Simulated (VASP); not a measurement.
# ZrGe2S in VASP: a series of runs, part 2 of 2

VASP 6.6.1.

**3. Relaxation of the atoms, PBE+D4**

Input file INCAR:

```
SYSTEM = ZrGe2S
PREC = Accurate
ENCUT = 520
EDIFF = 1E-7
ISMEAR = -1
SIGMA = 0.05
LREAL = .FALSE.
LASPH = .TRUE.
NELM = 100
ALGO = Normal
ISIF = 2
LWAVE = .FALSE.
LCHARG = .FALSE.
LDIPOL = .TRUE.
IDIPOL = 3
DIPOL = 0.5 0.5 0.500
GGA = PE
IVDW = 13
IBRION = 2
NSW = 40
EDIFFG = -0.01
```

Input file KPOINTS:

```
Automatic mesh
0
G
  5 5 1
  0 0 0
```

Input file POSCAR:

```
ZrGe2S
1.0
    3.6260000000      0.0000000000      0.0000000000
    0.0000000000      3.6260000000      0.0000000000
    0.0000000000      0.0000000000     23.0190000000
Ge Zr S
4 2 2
Selective dynamics
Direct
    0.0000000000      0.0000000000      0.3258178027  F F F
    0.5000000000      0.5000000000      0.3258178027  F F F
    0.0000000000      0.0000000000      0.6741821973  T T T
    0.5000000000      0.5000000000      0.6741821973  T T T
    0.0000000000      0.5000000000      0.4219663756  F F F
    0.5000000000      0.0000000000      0.5780336244  T T T
    0.5000000000      0.0000000000      0.4574995439  F F F
    0.0000000000      0.5000000000      0.5425004561  T T T
```

Potentials or basis: VASP PAW PBE potentials, release 64 (Ge_d, Zr_sv, S).

Command:

```
$ cat potpaw_PBE.64/Ge_d/POTCAR potpaw_PBE.64/Zr_sv/POTCAR potpaw_PBE.64/S/POTCAR > POTCAR
$ mpirun -np 1 vasp_std > vasp.out
```

OUTCAR:

```text
SYSTEM = ZrGe2S
   PREC = Accurate
   ENCUT = 520
   EDIFF = 1E-7
   ISMEAR = -1
   LREAL = .FALSE.
   LASPH = .TRUE.
   NELM = 100
   ISIF = 2
   GGA = PE
   IVDW = 13
   IBRION = 2
   NSW = 40
   EDIFFG = -0.01

 ion  position               nearest neighbor table
   1  0.000  0.000  0.326-   2 2.56   2 2.56   2 2.56   2 2.56   5 2.86   5 2.86
   2  0.500  0.500  0.326-   1 2.56   1 2.56   1 2.56   1 2.56   5 2.86   5 2.86
   3  0.000  0.000  0.674-   4 2.56   4 2.56   4 2.56   4 2.56   6 2.86   6 2.86
   4  0.500  0.500  0.674-   3 2.56   3 2.56   3 2.56   3 2.56   6 2.86   6 2.86
   5  0.000  0.500  0.422-   7 2.69   7 2.69   7 2.69   7 2.69   8 2.77   1 2.86   2 2.86   2 2.86
                             1 2.86
   6  0.500  0.000  0.578-   8 2.69   8 2.69   8 2.69   8 2.69   7 2.77   3 2.86   3 2.86   4 2.86
                             4 2.86
   7  0.500  0.000  0.457-   5 2.69   5 2.69   5 2.69   5 2.69   6 2.77
   8  0.000  0.500  0.543-   6 2.69   6 2.69   6 2.69   6 2.69   5 2.77

  LATTYP: Found a simple tetragonal cell.
 ALAT       =     3.6260000000
 C/A-ratio  =     6.3483177055

  Lattice vectors:

 A1 = (   3.6260000000,   0.0000000000,   0.0000000000)
 A2 = (   0.0000000000,   3.6260000000,   0.0000000000)
 A3 = (   0.0000000000,   0.0000000000,  23.0190000000)

Analysis of symmetry for initial positions (statically):
=====================================================================
 Subroutine PRICEL returns:
 Original cell was already a primitive cell.

 Routine SETGRP: Setting up the symmetry group for a
 simple tetragonal supercell.

 Subroutine GETGRP returns: Found 16 space group operations
 (whereof  8 operations were pure point group operations)
 out of a pool of 16 trial point group operations.

The static configuration has the point symmetry D_2d.
 The point group associated with its full space group is D_4h.

Analysis of symmetry for dynamics (positions and initial velocities):
=====================================================================
 Subroutine PRICEL returns:
 Original cell was already a primitive cell.

 Routine SETGRP: Setting up the symmetry group for a
 simple tetragonal supercell.

 Subroutine GETGRP returns: Found 16 space group operations
 (whereof  8 operations were pure point group operations)
 out of a pool of 16 trial point group operations.

The dynamic configuration has the point symmetry D_2d.
 The point group associated with its full space group is D_4h.

Analysis of constrained symmetry for selective dynamics:
=====================================================================
 Subroutine PRICEL returns:
 Original cell was already a primitive cell.

 Routine SETGRP: Setting up the symmetry group for a
 simple tetragonal supercell.

 Subroutine GETGRP returns: Found  8 space group operations
 (whereof  4 operations were pure point group operations)
 out of a pool of 16 trial point group operations.

The constrained configuration has the point symmetry C_2v.
 The point group associated with its full space group is C_4v.

 Subroutine INISYM returns: Found  8 space group operations
 (whereof  4 operations are pure point group operations),
 and found     1 'primitive' translations

----------------------------------------------------------------------------------------

                                     Primitive cell

  volume of cell :     302.6510
[... 95 lines left out ...]
   EMIN   =  10.00;   EMAX   =-10.00  energy-range for DOS
   EFERMI =   0.00;   METHOD = LEGACY
   ISMEAR =    -1;   SIGMA  =   0.05  broadening in eV -4-tet -1-fermi 0-gaus
   EFERMI_NEDOS =   21; number of points for ismear=-14 and -15
   IALGO  =     38    algorithm
   IMIX   =      4    mixing-type and parameters
     AMIX     =   0.40;   BMIX     =  1.00
     AMIX_MAG =   1.60;   BMIX_MAG =  1.00
  volume/ion in A,a.u.               =      37.83       255.30
  Fermi-wavevector in a.u.,A,eV,Ry     =   1.100754  2.080123 16.485613  1.211658
  Thomas-Fermi vector in A             =   2.237170
   LORBIT       =      0    0 simple, 1 ext, 2 COOP (PROOUT), +10 PAW based schemes
   GGA     = PE    functional components
   LHFCALC =     F    Hartree Fock is set to
   AEXX    =    0.0000 exact exchange contribution
   IVDW    =    13    specifies the selected vdW correction
   LEPSILON=     F    determine dielectric tensor
   LRPA    =     F    only Hartree local field effects (RPA)
 conjugate gradient relaxation of ions
 non-spin polarized calculation
  energy-cutoff  :      520.00
  volume of cell :      302.65
 maximum number of plane-waves:      8181
 NGX is ok and might be reduce to    28
   NGX = 13   NGY = 13   NGZ = 85

--------------------------------------- Ionic step        1  -------------------------------------------

 number of electron      92.0000064 magnetization

 Free energy of the ion-electron system (eV)
  ---------------------------------------------------
  ext. energy  EPLUGINS =         0.00000000
  ---------------------------------------------------
  free energy    TOTEN  =       -47.71999249 eV

  energy without entropy =      -47.66806018  energy(sigma->0) =      -47.69402634

------------------------ aborting loop because EDIFF is reached ----------------------------------------

  DFT-D4 for vdW energy calculation

  Edisp (eV):   -2.34934
[... 85 lines left out ...]
 number of electron      92.0000070 magnetization

------------------------ aborting loop because EDIFF is reached ----------------------------------------

 vacuum level on the upper side and lower side of the slab       (xc-potential included)        -0.108        -0.055

  DFT-D4 for vdW energy calculation

  Edisp (eV):   -2.34822

  FORCE on cell =-STRESS in cart. coord.  units (eV):
  Direction    XX          YY          ZZ          XY          YZ          ZX
  --------------------------------------------------------------------------------------
  -------------------------------------------------------------------------------------
  Total      -0.22047    -0.22047     1.31844     0.00000     0.00000     0.00000
  in kB      -1.16711    -1.16711     6.97959     0.00000     0.00000     0.00000
  external pressure =        1.55 kB  Pullay stress =        0.00 kB
[... 115 lines left out ...]
  FREE ENERGIE OF THE ION-ELECTRON SYSTEM (eV)
  ---------------------------------------------------
  free  energy   TOTEN  =       -50.1925996697 eV

  energy  without entropy=      -50.1517125523  energy(sigma->0) =      -50.17215611

 dipolmoment           0.000000      0.000000      0.010985 electrons x Angstroem

--------------------------------------- Ionic step        6  -------------------------------------------

 number of electron      92.0000072 magnetization

------------------------ aborting loop because EDIFF is reached ----------------------------------------
[... 41 lines left out ...]
--------------------------------------- Ionic step        7  -------------------------------------------

 number of electron      92.0000072 magnetization

 dipolmoment           0.000000      0.000000     -0.005202 electrons x Angstroem

 Free energy of the ion-electron system (eV)
  ---------------------------------------------------
  ext. energy  EPLUGINS =         0.00000000
  ---------------------------------------------------
  free energy    TOTEN  =       -47.84840958 eV

  energy without entropy =      -47.80758781  energy(sigma->0) =      -47.82799869

 E-fermi :   1.1842     XC(G=0):  -6.0359

 val. band max:        1.1588783451   @ k =   0.0000   0.0000   0.0000
 cond. band min:       1.2455151945   @ k =   0.4000   0.2000   0.0000
 fundamental gap:      0.0866368494
 Fermi energy:         1.1842009475

 k-point     1 :       0.0000    0.0000    0.0000
  band No.  band energies     occupation
      1     -48.0789      2.00000
      2     -47.9176      2.00000
      3     -26.1695      2.00000
      4     -26.0502      2.00000
      5     -26.0502      2.00000
      6     -26.0132      2.00000
[... 337 lines left out ...]
     54       4.8959      0.00000
     55       5.7243      0.00000

------------------------ aborting loop because EDIFF is reached ----------------------------------------

 vacuum level on the upper side and lower side of the slab       (xc-potential included)        -0.098         0.023

  DFT-D4 for vdW energy calculation

  Edisp (eV):   -2.34621

  FORCE on cell =-STRESS in cart. coord.  units (eV):
  Direction    XX          YY          ZZ          XY          YZ          ZX
  --------------------------------------------------------------------------------------
  -------------------------------------------------------------------------------------
  Total      -0.33600    -0.33600     1.23873     0.00000     0.00000     0.00000
  in kB      -1.77870    -1.77870     6.55758     0.00000     0.00000     0.00000
  external pressure =        1.00 kB  Pullay stress =        0.00 kB
[... 23 lines left out ...]
  FREE ENERGIE OF THE ION-ELECTRON SYSTEM (eV)
  ---------------------------------------------------
  free  energy   TOTEN  =       -50.1946151887 eV

  energy  without entropy=      -50.1537934148  energy(sigma->0) =      -50.17420430

 reached required accuracy - stopping structural energy minimisation

 vacuum level on the upper side and lower side of the slab         6.202         6.332
```

Run time: 6.4 min. Hardware: 1 thread of Intel Xeon 6975P-C (Granite Rapids), shared host; peak memory 0.45 GiB.

Results:

```yaml
Free_energy: -50.1946 eV
Energy_gained_by_relaxing: 15.7 meV/atom
Ionic_steps: 7
Band_gap_on_the_k_mesh: none (metal or under the smearing width)
Dispersion_energy_per_atom: -0.293 eV
```

The path:
| step | energy change (eV) | largest force (eV/Å) | pressure (GPa) |
| --- | --- | --- | --- |
| 1 | 0.0000 | 1.4151 | 0.23 |
| 2 | -0.0876 | 1.3748 | 0.15 |
| 3 | -0.1189 | 1.3182 | 0.15 |
| 4 | -0.1194 | 1.3242 | 0.15 |
| 5 | -0.1233 | 1.2883 | 0.13 |
| 6 | -0.1252 | 1.2403 | 0.10 |
| 7 | -0.1253 | 1.2323 | 0.10 |

Final structure:
```
CELL_PARAMETERS angstrom
3.62600 0.00000 0.00000
0.00000 3.62600 0.00000
0.00000 0.00000 23.01900
ATOMIC_POSITIONS crystal
Ge 0.00000 0.00000 0.32582
Ge 0.50000 0.50000 0.32582
Ge 0.00000 0.00000 0.67643
Ge 0.50000 0.50000 0.67643
Zr 0.00000 0.50000 0.42197
Zr 0.50000 0.00000 0.57194
S 0.50000 0.00000 0.45750
S 0.00000 0.50000 0.54094
```
